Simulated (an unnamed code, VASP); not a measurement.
# HfO2 in two plane-wave programs, part 2 of 2

One calculation is typed for both programs; each brings its own data sets. How far apart do they land? Of the first pair: The structure shown is the start of the unnamed-code relaxation below; VASP solves that cell, so the two are compared at the walk's first step.

VASP 6.6.1 and the unnamed code.

So far. Step 4 (Side by side): The forces differ by 13 meV/Å r.m.s., which is 21.0 % of the r.m.s. force of 0.062 eV/Å (both taken over all components). Step 5 (unnamed code: relaxation, LDA): This is the run of step 2 again, met here at its other cell.

**6. VASP: single point, LDA, cell relaxed in part, pair 2**

Level of this step: LDA; plane waves and PAW (O, Hf_pv) (VASP).

The same cell, functional (in two slightly different forms) and mesh now go to VASP, with its own data sets.

The input, INCAR:

```
SYSTEM = HfO2
PREC = Accurate
ENCUT = 600
EDIFF = 1E-06
NELM = 120
ISMEAR = 0
SIGMA = 0.01
LREAL = .FALSE.
ALGO = Normal
GGA = CA
NBANDS = 28
LASPH = .TRUE.
LORBIT = 11
LWAVE = .FALSE.
LCHARG = .FALSE.
ISIF = 2
GGA_COMPAT = .FALSE.
EFERMI = MIDGAP
KPAR = 2
```

The input, POSCAR:

```
HfO2
1.0
    3.5889868872      0.0000000000      0.0000000000
    0.0000000000      3.5889868872      0.0000000000
    0.0000000000      0.0000000000      5.2553917463
O Hf
4 2
Direct
    0.0000000000      0.5000000000      0.6908059535
    0.5000000000      0.0000000000      0.8091940465
    0.5000000000      0.0000000000      0.3091940465
    0.0000000000      0.5000000000      0.1908059535
    0.5000000000      0.5000000000      0.5000000000
    0.0000000000      0.0000000000      0.0000000000
```

The input, KPOINTS:

```
Automatic mesh
0
Gamma
8 8 6
0 0 0
```

The projector-augmented-wave data sets are O and Hf_pv (LDA family, release 64).

Run with:

```
$ mpirun -np 2 vasp_std
```

Numbers of over 12 decimals in the logs are rounded to 6 here.

Log:

```text
[... set-up lines as in an earlier step ...]
 entering main loop
       N       E                     dE             d eps       ncg     rms          rms(c)
DAV:   1     0.267399258253E+03    0.26740E+03   -0.27458E+04  3360   0.175E+03
DAV:   2    -0.625307885655E+02   -0.32993E+03   -0.32072E+03  4316   0.402E+02
DAV:   3    -0.767855176597E+02   -0.14255E+02   -0.14208E+02  4028   0.765E+01
DAV:   4    -0.769324918027E+02   -0.14697E+00   -0.14686E+00  4564   0.854E+00
[...]
DAV:  11    -0.660710438925E+02   -0.30046E-04   -0.33458E-04  4128   0.121E-01    0.350E-02
DAV:  12    -0.660710465030E+02   -0.26105E-05   -0.12581E-05  4168   0.216E-02    0.507E-02
DAV:  13    -0.660710463240E+02    0.17896E-06   -0.10514E-06  2380   0.683E-03
   1 F= -.66071046E+02 E0= -.66071046E+02  d E =0.000000E+00
```

Parts of OUTCAR (step 6):

```text
  Total       -5.6651045     -5.6651045     -5.6514412      0.0000000      0.0000000     -0.0000000
  in kB     -134.0817503   -134.0817503   -133.7583674      0.0000000      0.0000000     -0.0000000
  external PRESSURE =    -133.9739560 kB  Pullay stress =       0.0000000 kB

 POSITION                                       TOTAL-FORCE (eV/Angst)
 -----------------------------------------------------------------------------------
      0.00000      1.79449      3.63046         0.000000     -0.000000     -0.029739
      1.79449      0.00000      4.25263         0.000000      0.000000      0.029739
      1.79449      0.00000      1.62494         0.000000      0.000000      0.029739
      0.00000      1.79449      1.00276         0.000000      0.000000     -0.029739
      1.79449      1.79449      2.62770         0.000000      0.000000      0.000000
      0.00000      0.00000      0.00000         0.000000     -0.000000      0.000000
 -----------------------------------------------------------------------------------
    total drift:                                0.000000     -0.000000      0.000000

  FREE ENERGIE OF THE ION-ELECTRON SYSTEM (eV)
  ---------------------------------------------------
  free  energy   TOTEN  =       -66.0710463240 eV

  energy  without entropy=      -66.0710463240  energy(sigma->0) =      -66.07104632

[... 1 part as in an earlier step ...]

[... 2 further parts left out ...]
[key lines of the parts left out:]
E-fermi :   5.2499
```

The run ends at a pressure of -13.40 GPa, with forces up to 0.030 eV/Å.

**7. Differences**

What differs besides the data sets and the points named for the pairs above, as far as they apply: the data sets hold 76 valence electrons in the unnamed code (on its PAW soft_1 files) and 44 in VASP; the cutoff is 420 eV in the unnamed code and 600 eV in VASP; the unnamed code's pressure holds a Pulay correction, VASP's none. Total energies have different zeros and are not compared.

The two programs side by side:

```csv
quantity,unnamed code,VASP,difference
pressure (GPa),-10.66,-13.40,+2.74
gap on the k mesh (eV),4.546,4.536,+0.010
```

The largest component of a force difference here is 30 meV/Å. A gap on the mesh is an upper bound, since the band edges may lie between its points; neither run holds spin-orbit coupling, which can move the band edges of a compound of Hf.

**8. The unnamed code: relaxation, LDA**

The two programs are compared at the cell with which this relaxation starts, whose forces are those of its first step. The cell compared in this pair holds 63.22 Å³, against 67.69 Å³ for the pair before.

The structure compared here is the start of the unnamed-code relaxation; VASP solves that cell, so the two are compared at the walk's first step.

The input, input.yaml:

```yaml
crystal:
  lattice:
    - [3.5442690437, 0.0, 0.0]
    - [0.0, 3.5442690437, 0.0]
    - [0.0, 0.0, 5.0329753583]
  atoms:
    - { symbol: O, position: [0.0, 0.5, 0.7275601441] }
    - { symbol: O, position: [0.5, 0.0, 0.7724398559] }
    - { symbol: O, position: [0.5, 0.0, 0.2724398559] }
    - { symbol: O, position: [0.0, 0.5, 0.2275601441] }
    - { symbol: Hf, position: [0.5, 0.5, 0.5] }
    - { symbol: Hf, position: [0.0, 0.0, 0.0] }
kpoints:
  mp_grid: { grid: [8, 8, 6] }
hamiltonian:
  xc: lda
  pseudopotentials: { kind: paw, paw: { folder: soft_1 }, xc_functional: pbe }
scf:
  occupations: { method: fixed }
output:
  forces: true
  stress: true
  eigenvalues: true
relax:
  adjacent_minimum: "off"
  f_tol: 0.001
  max_steps: 60
  cell: { stress_tol: 0.01, fix: [volume] }
```

Run with:

```
$ dft run input.yaml --threads 8 --pin off --max-ram 16384MiB --backend cpu --events-out ev --progress --plain --runs-dir out
```

Log:

```text
[...]
Crystal: 6 atoms, lattice volume = 63.223 Å³
Basis set: ecut = 420 eV, 1245 PW (Γ)
Bands: 46, of which v1, the nominal top of the filled ones, is band 38 counted from 1 (37 counted from 0)
Symmetry: 16 space group operations
[...]
k-points: 60 of 384
[...]
cell:  # Å, volume = 63.2234 Å³
    - [3.528022, 0, 0.0]
    - [0, 3.528022, 0.0]
    - [0.0, 0.0, 5.079438]
  atoms:
    - { symbol: O, position: [0, 0.5, 0.705764] }
    - { symbol: O, position: [0.5, 0, 0.794236] }
    - { symbol: O, position: [0.5, 0, 0.294236] }
    - { symbol: O, position: [0, 0.5, 0.205764] }
    - { symbol: Hf, position: [0.5, 0.5, 0.5] }
    - { symbol: Hf, position: [0, 0, 1.1489052051592988e-19] }
[key lines of the parts left out:]
SCF converged after 5 iterations
Free energy (F): -33187.367096 eV
Fermi energy:    14.363187 eV
P = ⅓ Tr σ = 2.2393 GPa (22.393 kbar)
```

It took 15 s on 8 threads of Arm Neoverse V2, shared host; peak memory 0.53 GiB.

**9. VASP: single point, LDA, start cell, pair 3**

The same cell, functional (in two slightly different forms) and mesh now go to VASP, with its own data sets.

INCAR, as its differences from that of step 6:

```diff
@@ -2,3 +2,3 @@
 PREC = Accurate
-ENCUT = 600
+ENCUT = 520
 EDIFF = 1E-06
```

The input, POSCAR:

```
HfO2
1.0
    3.5442690000      0.0000000000      0.0000000000
    0.0000000000      3.5442690000      0.0000000000
    0.0000000000      0.0000000000      5.0329750000
O Hf
4 2
Direct
    0.0000000000      0.5000001411      0.7275601409
    0.5000001411      0.0000000000      0.7724399585
    0.5000001411      0.0000000000      0.2724398591
    0.0000000000      0.5000001411      0.2275602402
    0.5000001411      0.5000001411      0.5000000993
    0.0000000000      0.0000000000      0.0000000000
```

KPOINTS is that of step 6.

Run with:

```
$ mpirun -np 2 vasp_std
```

Log:

```text
[... set-up lines as in an earlier step ...]
 entering main loop
       N       E                     dE             d eps       ncg     rms          rms(c)
DAV:   1     0.248521295834E+03    0.24852E+03   -0.25700E+04  3360   0.158E+03
DAV:   2    -0.641851394662E+02   -0.31271E+03   -0.30471E+03  4292   0.380E+02
DAV:   3    -0.771611308750E+02   -0.12976E+02   -0.12936E+02  4020   0.720E+01
DAV:   4    -0.772892356171E+02   -0.12810E+00   -0.12802E+00  4348   0.779E+00
[...]
DAV:  11    -0.661807222498E+02   -0.20443E-04   -0.37572E-04  4028   0.125E-01    0.631E-02
DAV:  12    -0.661807252631E+02   -0.30134E-05   -0.64455E-06  4052   0.176E-02    0.676E-02
DAV:  13    -0.661807248795E+02    0.38361E-06   -0.11081E-06  2420   0.542E-03
   1 F= -.66180725E+02 E0= -.66180725E+02  d E =0.000000E+00
```

Hardware: 2 MPI ranks of Intel Xeon Platinum 8375C at 2.90GHz (Ice Lake), shared host.

From OUTCAR (step 9):

```text
  Total       -1.9982133     -1.9982133     -1.7531138      0.0000000      0.0000000     -0.0000000
  in kB      -50.6377388    -50.6377388    -44.4265488      0.0000000      0.0000000     -0.0000000
  external PRESSURE =     -48.5673421 kB  Pullay stress =       0.0000000 kB

 POSITION                                       TOTAL-FORCE (eV/Angst)
 -----------------------------------------------------------------------------------
      0.00000      1.77214      3.66179         0.000000      0.000000     -0.229808
      1.77214      0.00000      3.88767        -0.000000      0.000000      0.229808
      1.77214      0.00000      1.37118         0.000000      0.000000      0.229808
      0.00000      1.77214      1.14530        -0.000000      0.000000     -0.229808
      1.77214      1.77214      2.51649         0.000000      0.000000      0.000000
      0.00000      0.00000      0.00000         0.000000      0.000000      0.000000
 -----------------------------------------------------------------------------------
    total drift:                               -0.001230     -0.001230     -0.001234

  FREE ENERGIE OF THE ION-ELECTRON SYSTEM (eV)
  ---------------------------------------------------
  free  energy   TOTEN  =       -66.1807248795 eV

  energy  without entropy=      -66.1807248795  energy(sigma->0) =      -66.18072488

[... 1 part as in an earlier step ...]

[... 2 further parts left out ...]
[key lines of the parts left out:]
E-fermi :   6.0271
```

The run ends at a pressure of -4.86 GPa, with forces up to 0.23 eV/Å.

**10. Comparison**

What differs besides the data sets and the points named for the pairs above, as far as they apply: the data sets hold 76 valence electrons in the unnamed code (on its PAW soft_1 files) and 44 in VASP. Total energies have different zeros and are not compared.

Forces (eV/Å; atoms numbered as in POSCAR):

```
atom       unnamed x, y, z          VASP x, y, z
  O1  0.000, 0.000, -0.224  0.000, 0.000, -0.230
  O2   0.000, 0.000, 0.224   0.000, 0.000, 0.230
  O3   0.000, 0.000, 0.224   0.000, 0.000, 0.230
  O4  0.000, 0.000, -0.224  0.000, 0.000, -0.230
 Hf5   0.000, 0.000, 0.000   0.000, 0.000, 0.000
 Hf6   0.000, 0.000, 0.000   0.000, 0.000, 0.000
```

The forces differ by 2.7 meV/Å r.m.s., which is 2.5 % of the r.m.s. force of 0.108 eV/Å (both taken over all components).

**11. Results**

| Quantity | Value |
| --- | --- |
| r.m.s. force difference (single point, LDA, start cell, pair 1) | 13 meV/Å |
| r.m.s. force difference (single point, LDA, cell relaxed in part, pair 2) | 14 meV/Å |
| difference in pressure (single point, LDA, cell relaxed in part, pair 2) | 2.7 GPa |
| r.m.s. force difference (single point, LDA, start cell, pair 3) | 2.7 meV/Å |

What this shows: The difference in pressure is 2.7 GPa (single point, LDA, cell relaxed in part, pair 2), beyond the 1 GPa picked in this series as the mark of a large difference. The data sets hold unlike numbers of valence electrons (76 in the unnamed code and 44 in VASP), so part of the differences may come from the potentials. What causes the difference of the single point, LDA, start cell, pair 1 pair stays open here. By the marks of this series, far apart in the single point, LDA, cell relaxed in part, pair 2 pair: the r.m.s. force difference, 14 meV/Å and the difference in pressure, 2.7 GPa. What causes the difference of the single point, LDA, cell relaxed in part, pair 2 pair stays open here. 1 further pair of this series is not shown here. Such differences can come from data sets, numerical settings and the points named under the comparisons, not from the functional's error against experiment.

[Lines on the potential files, build, host, timing and source positions are cut from VASP's logs without a mark.]

[Logs are printed without paths, hosts, clocks, repeated set-up lines and the standing remarks that a program may print on its own settings, such as how far it seeks lower states.]

[Hosts, paths, dates, database ids (printed as entryN), source tags and the programs' standing remarks are cut or masked in the printed files.]

[VASP runs that did not converge can be left out without a line of their own.]
